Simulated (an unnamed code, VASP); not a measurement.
# Cross-check of ZnS between VASP and the unnamed code, part 2 of 2

One calculation is typed for both programs; each brings its own data sets. How far apart do they land? The structure shown is the end of the unnamed-code relaxation below.

VASP 6.6.1 and the unnamed code.

So far. Step 3 (VASP: single point, PBE, pair 1): The run ends at a pressure of 2.23 GPa, with forces up to 0.0014 eV/Å.

## 6. VASP: single point, PBE, pair 2 (continued)

Level of this step: PBE; plane waves and PAW (S, Zn) (VASP).

Numbers of over 12 decimals in the logs are rounded to 6 here.

Parts of OUTCAR (step 6):

```text
  Total        0.2870140      0.2870140      0.2870140     -0.1249725     -0.1249725     -0.1249725
  in kB       11.5641338     11.5641338     11.5641338     -5.0352896     -5.0352896     -5.0352896
  external PRESSURE =      11.5641338 kB  Pullay stress =       0.0000000 kB

 POSITION                                       TOTAL-FORCE (eV/Angst)
 -----------------------------------------------------------------------------------
      5.47147      5.47147      5.47147        -0.000669     -0.000669     -0.000669
      4.11251      4.11251      4.11251         0.000669      0.000669      0.000669
 -----------------------------------------------------------------------------------
    total drift:                                0.000525      0.000525      0.000524

  FREE ENERGIE OF THE ION-ELECTRON SYSTEM (eV)
  ---------------------------------------------------
  free  energy   TOTEN  =        -6.8480487682 eV

  energy  without entropy=       -6.8480487682  energy(sigma->0) =       -6.84804877

[... 1 part as in an earlier step ...]

[... 2 further parts left out ...]
[key lines of the parts left out:]
E-fermi :   3.0854
```

The run ends at a pressure of 1.16 GPa, with forces up to 0.0012 eV/Å.

## 7. Side by side

The two programs side by side:

| quantity | unnamed code | VASP | difference |
| --- | --- | --- | --- |
| pressure (GPa) | 1.01 | 1.16 | -0.15 |
| gap on the k mesh (eV) | 2.038 | 2.046 | -0.008 |

A gap on the mesh is an upper bound, since the band edges may lie between its points.

## 8. The unnamed code: relaxation, PBE

This run makes the geometry at which the two programs are then compared. The cell compared in this pair holds 40.90 Å³, against 39.76 Å³ for the pair before.

The structure compared here is the end of the unnamed-code relaxation.

input.yaml

```yaml
crystal:
  lattice:
    - [-0.0181455391, 2.730903628, 2.730903628]
    - [2.730903628, -0.0181455391, 2.730903628]
    - [2.730903628, 2.730903628, -0.0181455391]
  atoms:
    - { symbol: S, position: [0.0, 0.0, 0.0] }
    - { symbol: Zn, position: [0.75, 0.75, 0.75] }
  conventional_axes: [[-1, 1, 0], [0, -1, 1], [1, 1, 1]]
kpoints:
  mp_grid: { grid: [12, 12, 12] }
hamiltonian:
  xc: pbe
  pseudopotentials: { kind: paw, paw: { folder: soft_1 } }
scf:
  occupations: { method: fixed }
output:
  forces: true
  stress: true
  eigenvalues: true
relax:
  adjacent_minimum: "off"
  f_tol: 0.001
  max_steps: 60
  cell: { stress_tol: 0.01, fix: [a, b, gamma] }
```

The run is started by

```console
$ dft run input.yaml --threads 4 --pin off --max-ram 10240MiB --backend cpu --events-out ev --progress --plain --runs-dir out
```

The log of the run:

```text
[...]
Crystal: 2 atoms, lattice volume = 41.139 Å³
Basis set: ecut = 420 eV, 833 PW (Γ), exchange–correlation on 54×54×54 points (8 copies of the dense FFT grid, shifted against one another)
Bands: 13, of which v1, the nominal top of the filled ones, is band 9 counted from 1 (8 counted from 0)
Symmetry: 6 space group operations
[...]
k-points: 189 of 1728 (time reversal used)
[...]
k-point 188: bands = [... 5 lower, -0.2283, 0.2833, 4.4460, 4.4460, 8.4283, 12.1442, 12.1442, 14.0766]
--- Relaxed structure (4 steps of the walk, 4 accepted, 1 SCFs on fresh bases) ---
[...]
cell:  # Å, volume = 40.8994 Å³
    - [-0.028722, 2.720327, 2.720327]
    - [2.720327, -0.028722, 2.720327]
    - [2.720327, 2.720327, -0.028722]
  atoms:
    - { symbol: S, position: [0.000860657, 0.000860657, 0.000860657] }
    - { symbol: Zn, position: [0.749139, 0.749139, 0.749139] }
[key lines of the parts left out:]
SCF converged after 7 iterations
Free energy (F): -4222.732520 eV
Fermi energy:    5.362164 eV
P = ⅓ Tr σ = -0.9477 GPa (-9.477 kbar)
```

It took 17 s on 4 threads of Arm Neoverse V1, shared host; peak memory 0.45 GiB.

## 9. VASP: single point, PBE, pair 3

The same cell, functional and mesh now go to VASP, with its own data sets.

INCAR

```
SYSTEM = ZnS
PREC = Accurate
ENCUT = 500
EDIFF = 1E-06
NELM = 120
ISMEAR = 0
SIGMA = 0.01
LREAL = .FALSE.
ALGO = Normal
GGA = PE
NBANDS = 15
LORBIT = 11
LWAVE = .FALSE.
LCHARG = .FALSE.
ISIF = 2
LASPH = .TRUE.
GGA_COMPAT = .FALSE.
EFERMI = MIDGAP
KPAR = 2
```

POSCAR

```
ZnS
1.0
   -0.0287221153      2.7203270518      2.7203270518
    2.7203270518     -0.0287221153      2.7203270518
    2.7203270518      2.7203270518     -0.0287221153
S Zn
1 1
Direct
    0.0008606568      0.0008606568      0.0008606568
    0.7491393432      0.7491393432      0.7491393432
```

KPOINTS

```
Automatic mesh
0
Gamma
12 12 12
0 0 0
```

The projector-augmented-wave data sets are S and Zn (PBE family, release 64).

The run is started by

```console
$ mpirun -np 2 vasp_std
```

The log of the run:

```text
[... set-up lines as in an earlier step ...]
 entering main loop
       N       E                     dE             d eps       ncg     rms          rms(c)
DAV:   1     0.811580522960E+02    0.81158E+02   -0.83904E+03  5678   0.136E+03
DAV:   2    -0.181037078062E+01   -0.82968E+02   -0.77647E+02  6279   0.259E+02
DAV:   3    -0.721948418126E+01   -0.54091E+01   -0.53787E+01  7119   0.634E+01
DAV:   4    -0.727651348978E+01   -0.57029E-01   -0.57011E-01  6713   0.680E+00
[...]
DAV:  11    -0.684939322639E+01    0.18308E-06   -0.35793E-05  7343   0.102E-01    0.576E-03
DAV:  12    -0.684939428975E+01   -0.10634E-05   -0.33560E-06  6468   0.221E-02    0.393E-03
DAV:  13    -0.684939440756E+01   -0.11781E-06   -0.60552E-07  4991   0.960E-03
   1 F= -.68493944E+01 E0= -.68493944E+01  d E =0.000000E+00
```

Parts of OUTCAR (step 9):

```text
  Total       -0.2107219     -0.2107219     -0.2107219      0.1209898      0.1209898      0.1209898
  in kB       -8.2547307     -8.2547307     -8.2547307      4.7396051      4.7396051      4.7396051
  external PRESSURE =      -8.2547307 kB  Pullay stress =       0.0000000 kB

 POSITION                                       TOTAL-FORCE (eV/Angst)
 -----------------------------------------------------------------------------------
      0.00466      0.00466      0.00466         0.000417      0.000417      0.000417
      4.05429      4.05429      4.05429        -0.000417     -0.000417     -0.000417
 -----------------------------------------------------------------------------------
    total drift:                               -0.000207     -0.000207     -0.000206

  FREE ENERGIE OF THE ION-ELECTRON SYSTEM (eV)
  ---------------------------------------------------
  free  energy   TOTEN  =        -6.8493944076 eV

  energy  without entropy=       -6.8493944076  energy(sigma->0) =       -6.84939441

[... 1 part as in an earlier step ...]

[... 2 further parts left out ...]
[key lines of the parts left out:]
E-fermi :   2.7798
```

The run ends at a pressure of -0.83 GPa, with forces up to 7.2e-4 eV/Å.

## 10. Differences

Compared:

| quantity | unnamed code | VASP | difference |
| --- | --- | --- | --- |
| pressure (GPa) | -0.95 | -0.83 | -0.12 |
| gap on the k mesh (eV) | 1.898 | 1.905 | -0.007 |

A gap on the mesh is an upper bound, since the band edges may lie between its points.

## 11. Summary of results

```json
{
 "difference in gap on the k mesh (single point, PBE, pair 1)": "-0.0086 eV",
 "difference in gap on the k mesh (single point, PBE, pair 2)": "-0.0080 eV",
 "difference in gap on the k mesh (single point, PBE, pair 3)": "-0.0067 eV"
}
```

In words: The difference in gap on the k mesh is -0.0086 eV (single point, PBE, pair 1), within the 0.08 eV picked in this series as the mark of a large difference. 8 further pairs of this series are not shown here. How closely two codes agree says nothing of how well the functional describes the real material.

[Lines on the potential files, build, host, timing and source positions are cut from VASP's logs without a mark.]

[Logs are printed without paths, hosts, clocks, repeated set-up lines and the standing remarks that a program may print on its own settings, such as how far it seeks lower states.]

[Hosts, paths, dates, database ids (printed as entryN), source tags and the programs' standing remarks are cut or masked in the printed files.]

[VASP runs that did not converge can be left out without a line of their own.]
